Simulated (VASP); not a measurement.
# YbRh (Pm-3m) in VASP: further runs

The runs below take YbRh through single point, with r2SCAN.

Program: VASP 6.6.1. These are calculated values, not measurements. Logs are shortened: lines on timing, memory, paths and dates and some standing lists are left out, and cuts for length are marked.

## Step 1: The cell of the first run

The structure is cubic, space group Pm-3m (No. 221). The conventional cell has a = 3.321 Å, b = 3.321 Å, c = 3.321 Å, α = 90.00°, β = 90.00°, γ = 90.00°. Yb (site symmetry m-3m) has 8 Rh at 2.88 Å and 6 Yb at 3.32 Å within 3.8 Å. Within 3.8 Å of Rh (site symmetry m-3m) lie 8 Yb at 2.88 Å and 6 Rh at 3.32 Å.

## Step 2: Single point, r2SCAN

Input file POSCAR:

```
YbRh
1.0
    3.3207540000      0.0000000000      0.0000000000
    0.0000000000      3.3207540000      0.0000000000
    0.0000000000      0.0000000000      3.3207540000
Yb Rh
1 1
Direct
    0.5000000000      0.5000000000      0.5000000000
    0.0000000000      0.0000000000      0.0000000000
```

Input file INCAR.step1:

```
SYSTEM = YbRh
PREC     = Accurate       ! precision mode
ENCUT    = 520            ! plane-wave cutoff, eV
ISMEAR   = -1             ! smearing method
SIGMA    = 0.05           ! smearing width, eV
LREAL    = .False.        ! projectors in reciprocal space
LASPH    = .True.         ! aspherical terms in the spheres
NELM     = 100            ! most SCF steps
NBANDS   = 26             ! bands
GGA      = PE             ! functional
ALGO     = Normal         ! electronic algorithm
EDIFF    = 1E-4           ! SCF threshold, eV
LWAVE    = .True.         ! write WAVECAR
LCHARG   = .False.        ! write CHGCAR
```

Input file INCAR.step2:

```
SYSTEM = YbRh
PREC     = Accurate       ! precision mode
ENCUT    = 520            ! plane-wave cutoff, eV
EDIFF    = 1E-6           ! SCF threshold, eV
ISMEAR   = -1             ! smearing method
SIGMA    = 0.05           ! smearing width, eV
LREAL    = .False.        ! projectors in reciprocal space
LASPH    = .True.         ! aspherical terms in the spheres
NELM     = 100            ! most SCF steps
ALGO     = Normal         ! electronic algorithm
ISIF     = 2              ! what is computed and relaxed
LWAVE    = .False.        ! write WAVECAR
LCHARG   = .False.        ! write CHGCAR
METAGGA  = R2SCAN         ! meta-GGA
LMIXTAU  = .True.       
NBANDS   = 26             ! bands
ISTART   = 1
```

Input file KPOINTS:

```
regular mesh
0
Gamma
  6 6 6
  0 0 0
```

Potentials or basis: VASP PAW PBE potentials, release 64 (Yb, Rh_pv).

Started as:

```
cat potpaw_PBE.64/Yb/POTCAR potpaw_PBE.64/Rh_pv/POTCAR > POTCAR
cp INCAR.step1 INCAR
mpirun -np 1 vasp_std > vasp.out
cp INCAR.step2 INCAR
mpirun -np 1 vasp_std > vasp.out
```

OUTCAR:

```text
SYSTEM = YbRh
   PREC = Accurate
   ENCUT = 520
   EDIFF = 1E-6
   ISMEAR = -1
   LREAL = .False.
   LASPH = .True.
   NELM = 100
   ISIF = 2
   METAGGA = R2SCAN
   ISTART = 1

 ion  position               nearest neighbor table
   1  0.500  0.500  0.500-   2 2.88   2 2.88   2 2.88   2 2.88   2 2.88   2 2.88   2 2.88   2 2.88

   2  0.000  0.000  0.000-   1 2.88   1 2.88   1 2.88   1 2.88   1 2.88   1 2.88   1 2.88   1 2.88

  LATTYP: Found a simple cubic cell.
 ALAT       =     3.3207540000

  Lattice vectors:

 A1 = (   3.3207540000,   0.0000000000,   0.0000000000)
 A2 = (   0.0000000000,   3.3207540000,   0.0000000000)
 A3 = (   0.0000000000,   0.0000000000,   3.3207540000)

Analysis of symmetry for initial positions (statically):
=====================================================================
 Subroutine PRICEL returns:
 Original cell was already a primitive cell.

 Routine SETGRP: Setting up the symmetry group for a
 simple cubic supercell.

 Subroutine GETGRP returns: Found 48 space group operations
 (whereof 48 operations were pure point group operations)
 out of a pool of 48 trial point group operations.

The static configuration has the point symmetry O_h .

Analysis of symmetry for dynamics (positions and initial velocities):
=====================================================================
 Subroutine PRICEL returns:
 Original cell was already a primitive cell.

 Routine SETGRP: Setting up the symmetry group for a
 simple cubic supercell.

 Subroutine GETGRP returns: Found 48 space group operations
 (whereof 48 operations were pure point group operations)
 out of a pool of 48 trial point group operations.

The dynamic configuration has the point symmetry O_h .

 Subroutine INISYM returns: Found 48 space group operations
 (whereof 48 operations are pure point group operations),
 and found     1 'primitive' translations

----------------------------------------------------------------------------------------

                                     Primitive cell

  volume of cell :      36.6193

  direct lattice vectors                    reciprocal lattice vectors
     3.320754000  0.000000000  0.000000000     0.301136429  0.000000000  0.000000000
     0.000000000  3.320754000  0.000000000     0.000000000  0.301136429  0.000000000
     0.000000000  0.000000000  3.320754000     0.000000000  0.000000000  0.301136429

  length of vectors
     3.320754000  3.320754000  3.320754000     0.301136429  0.301136429  0.301136429

  position of ions in fractional coordinates (direct lattice)
     0.500000000  0.500000000  0.500000000
     0.000000000  0.000000000  0.000000000

  ion indices of the primitive-cell ions
   primitive index   ion index
                 1           1
                 2           2

----------------------------------------------------------------------------------------

 KPOINTS: regular mesh

Automatic generation of k-mesh.
 Grid dimensions read from file:
 generate k-points for:    6    6    6

 Generating k-lattice:

  Cartesian coordinates                     Fractional coordinates (reciprocal lattice)
     0.050189405  0.000000000  0.000000000     0.166666667  0.000000000  0.000000000
     0.000000000  0.050189405  0.000000000     0.000000000  0.166666667  0.000000000
     0.000000000  0.000000000  0.050189405     0.000000000  0.000000000  0.166666667

  Length of vectors
     0.050189405  0.050189405  0.050189405

  Shift w.r.t. Gamma in fractional coordinates (k-lattice)
     0.000000000  0.000000000  0.000000000

 Subroutine IBZKPT returns following result:
 ===========================================

 Found     20 irreducible k-points:

 Following reciprocal coordinates:
            Coordinates               Weight
  0.000000  0.000000  0.000000      1.000000
  0.166667  0.000000  0.000000      6.000000
  0.333333  0.000000  0.000000      6.000000
  0.500000  0.000000  0.000000      3.000000
  0.166667  0.166667  0.000000     12.000000
  0.333333  0.166667  0.000000     24.000000
[... 12 lines left out ...]
  0.500000  0.500000  0.333333      6.000000
  0.500000  0.500000  0.500000      1.000000
   k-points           NKPTS =     20   k-points in BZ     NKDIM =     20   number of bands    NBANDS=     26
   number of dos      NEDOS =    301   number of ions     NIONS =      2
   total plane-waves  NPLWV =  21952
   dimension x,y,z NGX =    28 NGY =   28 NGZ =   28
   dimension x,y,z NGXF=    56 NGYF=   56 NGZF=   56
   ions per type =               1   1
   NGX,Y,Z   is equivalent  to a cutoff of  14.02, 14.02, 14.02 a.u.
   NGXF,Y,Z  is equivalent  to a cutoff of  28.04, 28.04, 28.04 a.u.
 SYSTEM =  YbRh
   PREC   = accura    normal or accurate (medium, high low for compatibility)
   ISTART =      1    job   : 0-new  1-cont  2-samecut
   ICHARG =      0    charge: 1-file 2-atom 10-const
   ISPIN  =      1    spin polarized calculation?
   LNONCOLLINEAR =      F non collinear calculations
   LSORBIT =      F    spin-orbit coupling
   LASPH  =      T    aspherical Exc in radial PAW
   ENCUT  =  520.0 eV  38.22 Ry    6.18 a.u.   6.17  6.17  6.17*2*pi/ulx,y,z
   NELM   =    100;   NELMIN=  2; NELMDL=  0     # of ELM steps
   EDIFF  = 0.1E-05   stopping-criterion for ELM
   LREAL  =      F    real-space projection
   EDIFFG = 0.1E-04   stopping-criterion for IOM
   NSW    =      0    number of steps for IOM
   IBRION =     -1    ionic relax: 0-MD 1-quasi-New 2-CG
   NFREE  =      0    steps in history (QN), initial steepest desc. (CG)
   ISIF   =      2    stress and relaxation
   ISYM   =      2    0-nonsym 1-usesym 2-fastsym
   POTIM  = 0.5000    time-step for ionic-motion
   TEBEG  =    0.0;   TEEND  =   0.0 temperature during run
   PSTRESS=    0.0 pullay stress
   NELECT =      39.0000    total number of electrons
   NUPDOWN=      -1.0000    fix difference up-down
   EMIN   =  10.00;   EMAX   =-10.00  energy-range for DOS
   EFERMI =   0.00;   METHOD = LEGACY
   ISMEAR =    -1;   SIGMA  =   0.05  broadening in eV -4-tet -1-fermi 0-gaus
   EFERMI_NEDOS =   21; number of points for ismear=-14 and -15
   IALGO  =     38    algorithm
   IMIX   =      4    mixing-type and parameters
     AMIX     =   0.40;   BMIX     =  1.00
     AMIX_MAG =   1.60;   BMIX_MAG =  1.00
  volume/ion in A,a.u.               =      18.31       123.56
  Fermi-wavevector in a.u.,A,eV,Ry     =   1.671833  3.159307 38.028650  2.795027
  Thomas-Fermi vector in A             =   2.757087
   LORBIT       =      0    0 simple, 1 ext, 2 COOP (PROOUT), +10 PAW based schemes
   METAGGA = R2SCAN    functional components
   LHFCALC =     F    Hartree Fock is set to
   AEXX    =    0.0000 exact exchange contribution
   IVDW    =     0    specifies the selected vdW correction
   LEPSILON=     F    determine dielectric tensor
   LRPA    =     F    only Hartree local field effects (RPA)
 non-spin polarized calculation
  energy-cutoff  :      520.00
  volume of cell :       36.62
 maximum number of plane-waves:      1021
 NGX is ok and might be reduce to    28
   NGX = 13   NGY = 13   NGZ = 13

 number of electron      39.0000005 magnetization

 Free energy of the ion-electron system (eV)
  ---------------------------------------------------
  ext. energy  EPLUGINS =         0.00000000
  ---------------------------------------------------
  free energy    TOTEN  =       -61.00765885 eV

  energy without entropy =      -60.95585576  energy(sigma->0) =      -60.98175731

 E-fermi :   5.8243     XC(G=0): -13.4914

 val. band max:        5.8125040021   @ k =   0.3333   0.0000   0.0000
 cond. band min:       5.8770042926   @ k =   0.5000   0.1667   0.1667
 fundamental gap:      0.0645002905
 Fermi energy:         5.8242587999

 k-point     1 :       0.0000    0.0000    0.0000
  band No.  band energies     occupation
      1     -46.8897      2.00000
      2     -41.2498      2.00000
      3     -41.2498      2.00000
      4     -41.2498      2.00000
      5     -18.3252      2.00000
      6     -18.3252      2.00000
[... 18 lines left out ...]
     25      14.5405      0.00000
     26      15.5596      0.00000

 k-point     2 :       0.1667    0.0000    0.0000
  band No.  band energies     occupation
      1     -46.8847      2.00000
      2     -41.2592      2.00000
      3     -41.2486      2.00000
      4     -41.2486      2.00000
      5     -18.4717      2.00000
      6     -18.3183      2.00000
[... 18 lines left out ...]
     25      14.2892      0.00000
     26      14.3843      0.00000

 k-point     3 :       0.3333    0.0000    0.0000
  band No.  band energies     occupation
      1     -46.8747      2.00000
      2     -41.2780      2.00000
      3     -41.2462      2.00000
      4     -41.2462      2.00000
      5     -18.7523      2.00000
      6     -18.3044      2.00000
[... 18 lines left out ...]
     25      13.7934      0.00000
     26      14.3425      0.00000

 k-point     4 :       0.5000    0.0000    0.0000
  band No.  band energies     occupation
      1     -46.8697      2.00000
      2     -41.2874      2.00000
      3     -41.2451      2.00000
      4     -41.2451      2.00000
      5     -18.8869      2.00000
      6     -18.2974      2.00000
[... 18 lines left out ...]
     25      13.5472      0.00000
     26      15.4853      0.00000

 k-point     5 :       0.1667    0.1667    0.0000
  band No.  band energies     occupation
      1     -46.8791      2.00000
      2     -41.2607      2.00000
      3     -41.2567      2.00000
      4     -41.2475      2.00000
      5     -18.4762      2.00000
      6     -18.4410      2.00000
[... 18 lines left out ...]
     25      14.1229      0.00000
     26      15.4230      0.00000

 k-point     6 :       0.3333    0.1667    0.0000
  band No.  band energies     occupation
      1     -46.8679      2.00000
      2     -41.2791      2.00000
      3     -41.2576      2.00000
      4     -41.2452      2.00000
      5     -18.7291      2.00000
      6     -18.4315      2.00000
[... 311 lines left out ...]
 k-point    17 :       0.3333    0.3333    0.3333
  band No.  band energies     occupation
      1     -46.8346      2.00000
      2     -41.2785      2.00000
      3     -41.2785      2.00000
      4     -41.2779      2.00000
      5     -18.6434      2.00000
      6     -18.6429      2.00000
[... 18 lines left out ...]
     25      12.7458      0.00000
     26      16.7732      0.00000

 k-point    18 :       0.5000    0.3333    0.3333
  band No.  band energies     occupation
      1     -46.8280      2.00000
      2     -41.2899      2.00000
      3     -41.2779      2.00000
      4     -41.2770      2.00000
      5     -18.7632      2.00000
      6     -18.6362      2.00000
[... 18 lines left out ...]
     25      14.6213      0.00000
     26      15.9813      0.00000

 k-point    19 :       0.5000    0.5000    0.3333
  band No.  band energies     occupation
      1     -46.8216      2.00000
      2     -41.2892      2.00000
      3     -41.2892      2.00000
      4     -41.2761      2.00000
      5     -18.7513      2.00000
      6     -18.7513      2.00000
[... 18 lines left out ...]
     25      15.8315      0.00000
     26      16.0398      0.00000

 k-point    20 :       0.5000    0.5000    0.5000
  band No.  band energies     occupation
      1     -46.8154      2.00000
      2     -41.2877      2.00000
      3     -41.2877      2.00000
      4     -41.2877      2.00000
      5     -18.7453      2.00000
      6     -18.7453      2.00000
[... 18 lines left out ...]
     25      15.8636      0.00000
     26      16.8627      0.00000

------------------------ aborting loop because EDIFF is reached ----------------------------------------

  FORCE on cell =-STRESS in cart. coord.  units (eV):
  Direction    XX          YY          ZZ          XY          YZ          ZX
  --------------------------------------------------------------------------------------
  -------------------------------------------------------------------------------------
  Total        0.9778050      0.9778050      0.9778050      0.0000000      0.0000000     -0.0000000
  in kB       42.7811760     42.7811760     42.7811760      0.0000000      0.0000000     -0.0000000
  external PRESSURE =      42.7811760 kB  Pullay stress =       0.0000000 kB

 VOLUME and BASIS-vectors are now :
 -----------------------------------------------------------------------------
  energy-cutoff  :      520.00
  volume of cell :       36.62
      direct lattice vectors                 reciprocal lattice vectors
     3.320754000  0.000000000  0.000000000     0.301136429  0.000000000  0.000000000
     0.000000000  3.320754000  0.000000000     0.000000000  0.301136429  0.000000000
     0.000000000  0.000000000  3.320754000     0.000000000  0.000000000  0.301136429

 POSITION                                       TOTAL-FORCE (eV/Angst)
 -----------------------------------------------------------------------------------
      1.66038      1.66038      1.66038         0.000000      0.000000      0.000000
      0.00000      0.00000      0.00000         0.000000      0.000000      0.000000
 -----------------------------------------------------------------------------------
    total drift:                                0.000000      0.000000      0.000000

  FREE ENERGIE OF THE ION-ELECTRON SYSTEM (eV)
  ---------------------------------------------------
  free  energy   TOTEN  =       -61.0076588546 eV

  energy  without entropy=      -60.9558557635  energy(sigma->0) =      -60.98175731
```

Wall time 96 s (1 thread of Intel Xeon Platinum 8375C at 2.90GHz (Ice Lake), shared host); peak memory 0.19 GiB.

What came out:

| Quantity | Value |
| --- | --- |
| Free energy | -61.0077 eV |
| Pressure | 4.3 GPa |
| Band gap on the k mesh | zero (an odd number of electrons rules out a gap without spin polarisation) |

Levels at points of the mesh, in eV from the Fermi level:
```tsv
k point	band 18	band 19	band 20	band 21	band 22	band 23
(0.00, 0.00, 0.00)	-0.32	-0.32	-0.28	3.92	3.92	8.72
(0.50, 0.00, 0.00)	-0.07	-0.07	0.09	1.21	1.91	4.13
(0.50, 0.50, 0.00)	-0.27	-0.23	1.11	2.60	2.60	4.56
(0.50, 0.50, 0.50)	-0.22	-0.22	-0.11	-0.11	-0.11	6.87
```

Caveat: the cell stands under pressure; the PAW data sets were made with another functional, which shifts forces and pressure a little; spin-orbit coupling is left out, which moves the levels of the heavy elements. Spin polarisation is off, so any magnetic state and its effect on volume and gap are missing.

[end of part 1 of 2]
